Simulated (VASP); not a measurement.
# LaAlNi4 (Cmmm) in VASP: single point with PBEsol

Aim: the single point of LaAlNi4 with PBEsol.

All numbers are computed with VASP 6.6.1; they aren't measurements. Logs are shortened: lines on timing, memory, paths and dates and some standing lists are left out, and cuts for length are marked.

## Step 1: The cell of the first run

Symmetry: Cmmm, No. 65, orthorhombic system. Conventional cell: a = 5.094 Å, b = 8.429 Å, c = 4.009 Å, α = 90.00°, β = 90.00°, γ = 90.00°. Al (site symmetry mmm) has 8 Ni at 2.46 to 2.47 Å and 4 La at 3.24 Å within 3.3 Å. Within 3.7 Å of La (site symmetry mmm) lie 14 Ni at 2.78 to 3.18 Å and 4 Al at 3.24 Å. Within 3.3 Å of Ni (site symmetry m2m) lie 2 Al at 2.47 Å and 7 Ni at 2.47 to 2.88 Å and 3 La at 2.78 to 2.92 Å. Ni (site symmetry 2/m) has 2 Al at 2.46 Å and 6 Ni at 2.47 to 2.55 Å and 4 La at 3.18 Å within 3.3 Å.

## Step 2: Single point, PBEsol

Input file INCAR:

```
SYSTEM = LaAlNi4
PREC = Accurate
ENCUT = 520
EDIFF = 1E-6
ISMEAR = 0
SIGMA = 0.05
LREAL = .False.
LASPH = .True.
NELM = 80
ALGO = Fast
ISIF = 2
LWAVE = .False.
LCHARG = .False.
GGA = PS
NBANDS = 36
```

Input file KPOINTS:

```
regular mesh
0
Gamma
  8 8 8
  0 0 0
```

Input file POSCAR:

```
LaAlNi4
1.0
    2.5470414195     -4.2146760273      0.0000000000
    2.5470414195      4.2146760273      0.0000000000
    0.0000000000      0.0000000000      4.0093930828
Al La Ni
1 1 4
Direct
    0.0000000000      0.0000000000      0.5000000000
    0.5000000000      0.5000000000      0.0000000000
    0.1705619408      0.8294380592      0.0000000000
    0.8294380592      0.1705619408      0.0000000000
    0.0000000000      0.5000000000      0.5000000000
    0.5000000000      0.0000000000      0.5000000000
```

Potentials or basis: VASP PAW PBE potentials, release 64 (Al, La, Ni).

Command:

```sh
cat potpaw_PBE.64/Al/POTCAR potpaw_PBE.64/La/POTCAR potpaw_PBE.64/Ni/POTCAR > POTCAR
mpirun -np 1 vasp_std > vasp.out
```

OUTCAR:

```text
SYSTEM = LaAlNi4
   PREC = Accurate
   ENCUT = 520
   EDIFF = 1E-6
   ISMEAR = 0
   LREAL = .False.
   LASPH = .True.
   NELM = 80
   ISIF = 2
   GGA = PS

 ion  position               nearest neighbor table
   1  0.000  0.000  0.500-   5 2.46   6 2.46   5 2.46   6 2.46   3 2.47   4 2.47   3 2.47   4 2.47
                             2 3.24   2 3.24   2 3.24   2 3.24
   2  0.500  0.500  0.000-   3 2.78   4 2.78   3 2.92   4 2.92   3 2.92   4 2.92   5 3.18   6 3.18
                             5 3.18   6 3.18   6 3.18   6 3.18   5 3.18   5 3.18   1 3.24   1 3.24
   3  0.171  0.829  0.000-   1 2.47   1 2.47   6 2.47   5 2.47   5 2.47   6 2.47   2 2.78   4 2.88
                             4 2.88   4 2.88   2 2.92   2 2.92
   4  0.829  0.171  0.000-   1 2.47   1 2.47   6 2.47   5 2.47   5 2.47   6 2.47   2 2.78   3 2.88
                             3 2.88   3 2.88   2 2.92   2 2.92
   5  0.000  0.500  0.500-   1 2.46   1 2.46   4 2.47   3 2.47   4 2.47   3 2.47   6 2.55   6 2.55
                             2 3.18   2 3.18   2 3.18   2 3.18
   6  0.500  0.000  0.500-   1 2.46   1 2.46   4 2.47   3 2.47   4 2.47   3 2.47   5 2.55   5 2.55
                             2 3.18   2 3.18   2 3.18   2 3.18

  LATTYP: Found a base centered orthorhombic cell.
 ALAT       =     5.0940828390
 B/A-ratio  =     1.6547339965
 C/A-ratio  =     0.7870686853

  Lattice vectors:

 A1 = (   2.5470414195,  -4.2146760273,   0.0000000000)
 A2 = (   2.5470414195,   4.2146760273,   0.0000000000)
 A3 = (   0.0000000000,   0.0000000000,   4.0093930828)

Analysis of symmetry for initial positions (statically):
=====================================================================
 Subroutine PRICEL returns:
 Original cell was already a primitive cell.

 Routine SETGRP: Setting up the symmetry group for a
 base centered orthorhombic supercell.

 Subroutine GETGRP returns: Found  8 space group operations
 (whereof  8 operations were pure point group operations)
 out of a pool of  8 trial point group operations.

The static configuration has the point symmetry D_2h.

Analysis of symmetry for dynamics (positions and initial velocities):
=====================================================================
 Subroutine PRICEL returns:
 Original cell was already a primitive cell.

 Routine SETGRP: Setting up the symmetry group for a
 base centered orthorhombic supercell.

 Subroutine GETGRP returns: Found  8 space group operations
 (whereof  8 operations were pure point group operations)
 out of a pool of  8 trial point group operations.

The dynamic configuration has the point symmetry D_2h.

 Subroutine INISYM returns: Found  8 space group operations
 (whereof  8 operations are pure point group operations),
 and found     1 'primitive' translations

----------------------------------------------------------------------------------------

                                     Primitive cell

  volume of cell :      86.0813

  direct lattice vectors                    reciprocal lattice vectors
     2.547041420 -4.214676027  0.000000000     0.196306191 -0.118633080  0.000000000
     2.547041420  4.214676027  0.000000000     0.196306191  0.118633080  0.000000000
     0.000000000  0.000000000  4.009393083     0.000000000  0.000000000  0.249414308

  length of vectors
     4.924521703  4.924521703  4.009393083     0.229368543  0.229368543  0.249414308

  position of ions in fractional coordinates (direct lattice)
     0.000000000  0.000000000  0.500000000
     0.500000000  0.500000000  0.000000000
     0.170561941  0.829438059  0.000000000
     0.829438059  0.170561941  0.000000000
     1.000000000  0.500000000  0.500000000
     0.500000000  1.000000000  0.500000000

  ion indices of the primitive-cell ions
   primitive index   ion index
                 1           1
                 2           2
                 3           3
                 4           4
                 5           5
                 6           6

----------------------------------------------------------------------------------------

 KPOINTS: regular mesh

Automatic generation of k-mesh.
 Grid dimensions read from file:
 generate k-points for:    8    8    8

 Generating k-lattice:

  Cartesian coordinates                     Fractional coordinates (reciprocal lattice)
     0.024538274 -0.014829135  0.000000000     0.125000000 -0.000000000  0.000000000
     0.024538274  0.014829135  0.000000000    -0.000000000  0.125000000  0.000000000
     0.000000000  0.000000000  0.031176788     0.000000000  0.000000000  0.125000000

  Length of vectors
     0.028671068  0.028671068  0.031176788

  Shift w.r.t. Gamma in fractional coordinates (k-lattice)
     0.000000000  0.000000000  0.000000000

 Subroutine IBZKPT returns following result:
 ===========================================

 Found    105 irreducible k-points:

 Following reciprocal coordinates:
            Coordinates               Weight
  0.000000  0.000000  0.000000      1.000000
  0.125000 -0.000000  0.000000      4.000000
  0.250000 -0.000000  0.000000      4.000000
  0.375000  0.000000  0.000000      4.000000
  0.500000 -0.000000  0.000000      2.000000
  0.125000  0.125000  0.000000      2.000000
[... 16 lines left out ...]
  0.125000 -0.000000  0.125000      8.000000
  0.250000 -0.000000  0.125000      8.000000
 [... further k-points ...]
   k-points           NKPTS =    105   k-points in BZ     NKDIM =    105   number of bands    NBANDS=     36
   number of dos      NEDOS =    301   number of ions     NIONS =      6
   total plane-waves  NPLWV =  48000
   dimension x,y,z NGX =    40 NGY =   40 NGZ =   30
   dimension x,y,z NGXF=    80 NGYF=   80 NGZF=   60
   ions per type =               1   1   4
   NGX,Y,Z   is equivalent  to a cutoff of  13.50, 13.50, 12.44 a.u.
   NGXF,Y,Z  is equivalent  to a cutoff of  27.01, 27.01, 24.88 a.u.
 SYSTEM =  LaAlNi4
   PREC   = accura    normal or accurate (medium, high low for compatibility)
   ISTART =      0    job   : 0-new  1-cont  2-samecut
   ICHARG =      2    charge: 1-file 2-atom 10-const
   ISPIN  =      1    spin polarized calculation?
   LNONCOLLINEAR =      F non collinear calculations
   LSORBIT =      F    spin-orbit coupling
   LASPH  =      T    aspherical Exc in radial PAW
   ENCUT  =  520.0 eV  38.22 Ry    6.18 a.u.   9.16  9.16  7.45*2*pi/ulx,y,z
   NELM   =     80;   NELMIN=  2; NELMDL= -5     # of ELM steps
   EDIFF  = 0.1E-05   stopping-criterion for ELM
   LREAL  =      F    real-space projection
   EDIFFG = 0.1E-04   stopping-criterion for IOM
   NSW    =      0    number of steps for IOM
   IBRION =     -1    ionic relax: 0-MD 1-quasi-New 2-CG
   NFREE  =      0    steps in history (QN), initial steepest desc. (CG)
   ISIF   =      2    stress and relaxation
   ISYM   =      2    0-nonsym 1-usesym 2-fastsym
   POTIM  = 0.5000    time-step for ionic-motion
   TEBEG  =    0.0;   TEEND  =   0.0 temperature during run
   PSTRESS=    0.0 pullay stress
   NELECT =      54.0000    total number of electrons
   NUPDOWN=      -1.0000    fix difference up-down
   EMIN   =  10.00;   EMAX   =-10.00  energy-range for DOS
   EFERMI =   0.00;   METHOD = LEGACY
   ISMEAR =     0;   SIGMA  =   0.05  broadening in eV -4-tet -1-fermi 0-gaus
   EFERMI_NEDOS =   21; number of points for ismear=-14 and -15
   IALGO  =     68    algorithm
   IMIX   =      4    mixing-type and parameters
     AMIX     =   0.40;   BMIX     =  1.00
     AMIX_MAG =   1.60;   BMIX_MAG =  1.00
  volume/ion in A,a.u.               =      14.35        96.82
  Fermi-wavevector in a.u.,A,eV,Ry     =   1.401425  2.648309 26.721727  1.963992
  Thomas-Fermi vector in A             =   2.524287
   LORBIT       =      0    0 simple, 1 ext, 2 COOP (PROOUT), +10 PAW based schemes
   GGA     = PS    functional components
   LHFCALC =     F    Hartree Fock is set to
   AEXX    =    0.0000 exact exchange contribution
   IVDW    =     0    specifies the selected vdW correction
   LEPSILON=     F    determine dielectric tensor
   LRPA    =     F    only Hartree local field effects (RPA)
 non-spin polarized calculation
 RMM-DIIS sequential band-by-band and
 Gauss-broadening in eV      SIGMA  =   0.05
  energy-cutoff  :      520.00
  volume of cell :       86.08
 maximum number of plane-waves:      2350
 NGX is ok and might be reduce to    40
   NGX = 19   NGY = 19   NGZ = 15

 number of electron      53.9999974 magnetization

 Free energy of the ion-electron system (eV)
  ---------------------------------------------------
  ext. energy  EPLUGINS =         0.00000000
  ---------------------------------------------------
  free energy    TOTEN  =       -36.74607554 eV

  energy without entropy =      -36.74268763  energy(sigma->0) =      -36.74438158

 E-fermi :   9.4201     XC(G=0): -12.1224

 val. band max:        9.4143041651   @ k =  -0.1250   0.1250   0.5000
 cond. band min:       9.4209899302   @ k =   0.1250   0.1250   0.2500
 fundamental gap:      0.0066857651
 Fermi energy:         9.4201347677

 k-point     1 :       0.0000    0.0000    0.0000
  band No.  band energies     occupation
      1     -22.2094      2.00000
      2      -6.2188      2.00000
      3      -6.1905      2.00000
      4      -5.8718      2.00000
      5       0.9602      2.00000
      6       5.3924      2.00000
[... 28 lines left out ...]
     35      12.7217      0.00000
     36      13.0950      0.00000

 k-point     2 :       0.1250   -0.0000    0.0000
  band No.  band energies     occupation
      1     -22.2083      2.00000
      2      -6.2462      2.00000
      3      -6.1985      2.00000
      4      -5.8713      2.00000
      5       1.1300      2.00000
      6       5.2905      2.00000
[... 28 lines left out ...]
     35      12.7060      0.00000
     36      13.0298      0.00000
[... 817 lines left out ...]
     35      12.7036      0.00000
     36      12.8432      0.00000

 k-point    24 :       0.2500   -0.0000    0.1250
  band No.  band energies     occupation
      1     -22.2004      2.00000
      2      -6.3047      2.00000
      3      -6.2006      2.00000
      4      -5.9565      2.00000
      5       1.7386      2.00000
      6       4.7423      2.00000
[... 28 lines left out ...]
     35      12.7007      0.00000
     36      12.8109      0.00000

 [... further k-points ...]

------------------------ aborting loop because EDIFF is reached ----------------------------------------

  FORCE on cell =-STRESS in cart. coord.  units (eV):
  Direction    XX          YY          ZZ          XY          YZ          ZX
  --------------------------------------------------------------------------------------
  -------------------------------------------------------------------------------------
  Total        0.2875862      0.1296909      0.2848054      0.0000000      0.0000000      0.0000000
  in kB        5.3526619      2.4138549      5.3009040      0.0000000      0.0000000      0.0000000
  external PRESSURE =       4.3558069 kB  Pullay stress =       0.0000000 kB

 VOLUME and BASIS-vectors are now :
 -----------------------------------------------------------------------------
  energy-cutoff  :      520.00
  volume of cell :       86.08
      direct lattice vectors                 reciprocal lattice vectors
     2.547041420 -4.214676027  0.000000000     0.196306191 -0.118633080  0.000000000
     2.547041420  4.214676027  0.000000000     0.196306191  0.118633080  0.000000000
     0.000000000  0.000000000  4.009393083     0.000000000  0.000000000  0.249414308

 POSITION                                       TOTAL-FORCE (eV/Angst)
 -----------------------------------------------------------------------------------
      0.00000      0.00000      2.00470        -0.000000     -0.000000      0.000000
      2.54704      0.00000      0.00000         0.000000     -0.000000      0.000000
      2.54704      2.77695      0.00000        -0.000000      0.007303      0.000000
      2.54704     -2.77695      0.00000        -0.000000     -0.007303      0.000000
      1.27352      2.10734      2.00470        -0.000000     -0.000000      0.000000
      1.27352     -2.10734      2.00470        -0.000000     -0.000000      0.000000
 -----------------------------------------------------------------------------------
    total drift:                               -0.000000     -0.000000     -0.000000

  FREE ENERGIE OF THE ION-ELECTRON SYSTEM (eV)
  ---------------------------------------------------
  free  energy   TOTEN  =       -36.7460755379 eV

  energy  without entropy=      -36.7426876297  energy(sigma->0) =      -36.74438158
```

Wall time 16 min (1 thread of AMD EPYC 7R13 (Zen 3), shared host); peak memory 0.43 GiB.

What came out:

```
Free energy            : -36.7461 eV
Pressure               : 0.4 GPa
Largest force          : 0.007 eV/Å
Band gap on the k mesh : zero (bands 27 and 28 overlap by 0.80 eV)
```

Forces in eV/Å, atoms in the order of the input:
```
Al   0.000  0.000  0.000
La   0.000  0.000  0.000
Ni   0.000  0.007  0.000
Ni   0.000 -0.007  0.000
Ni   0.000  0.000  0.000
Ni   0.000  0.000  0.000
```

Caveat: the PAW data sets were made with another functional, which shifts forces and pressure a little; spin-orbit coupling is left out, which moves the levels of the heavy elements. Spin polarisation is off, so any magnetic state and its effect on volume and gap are missing.
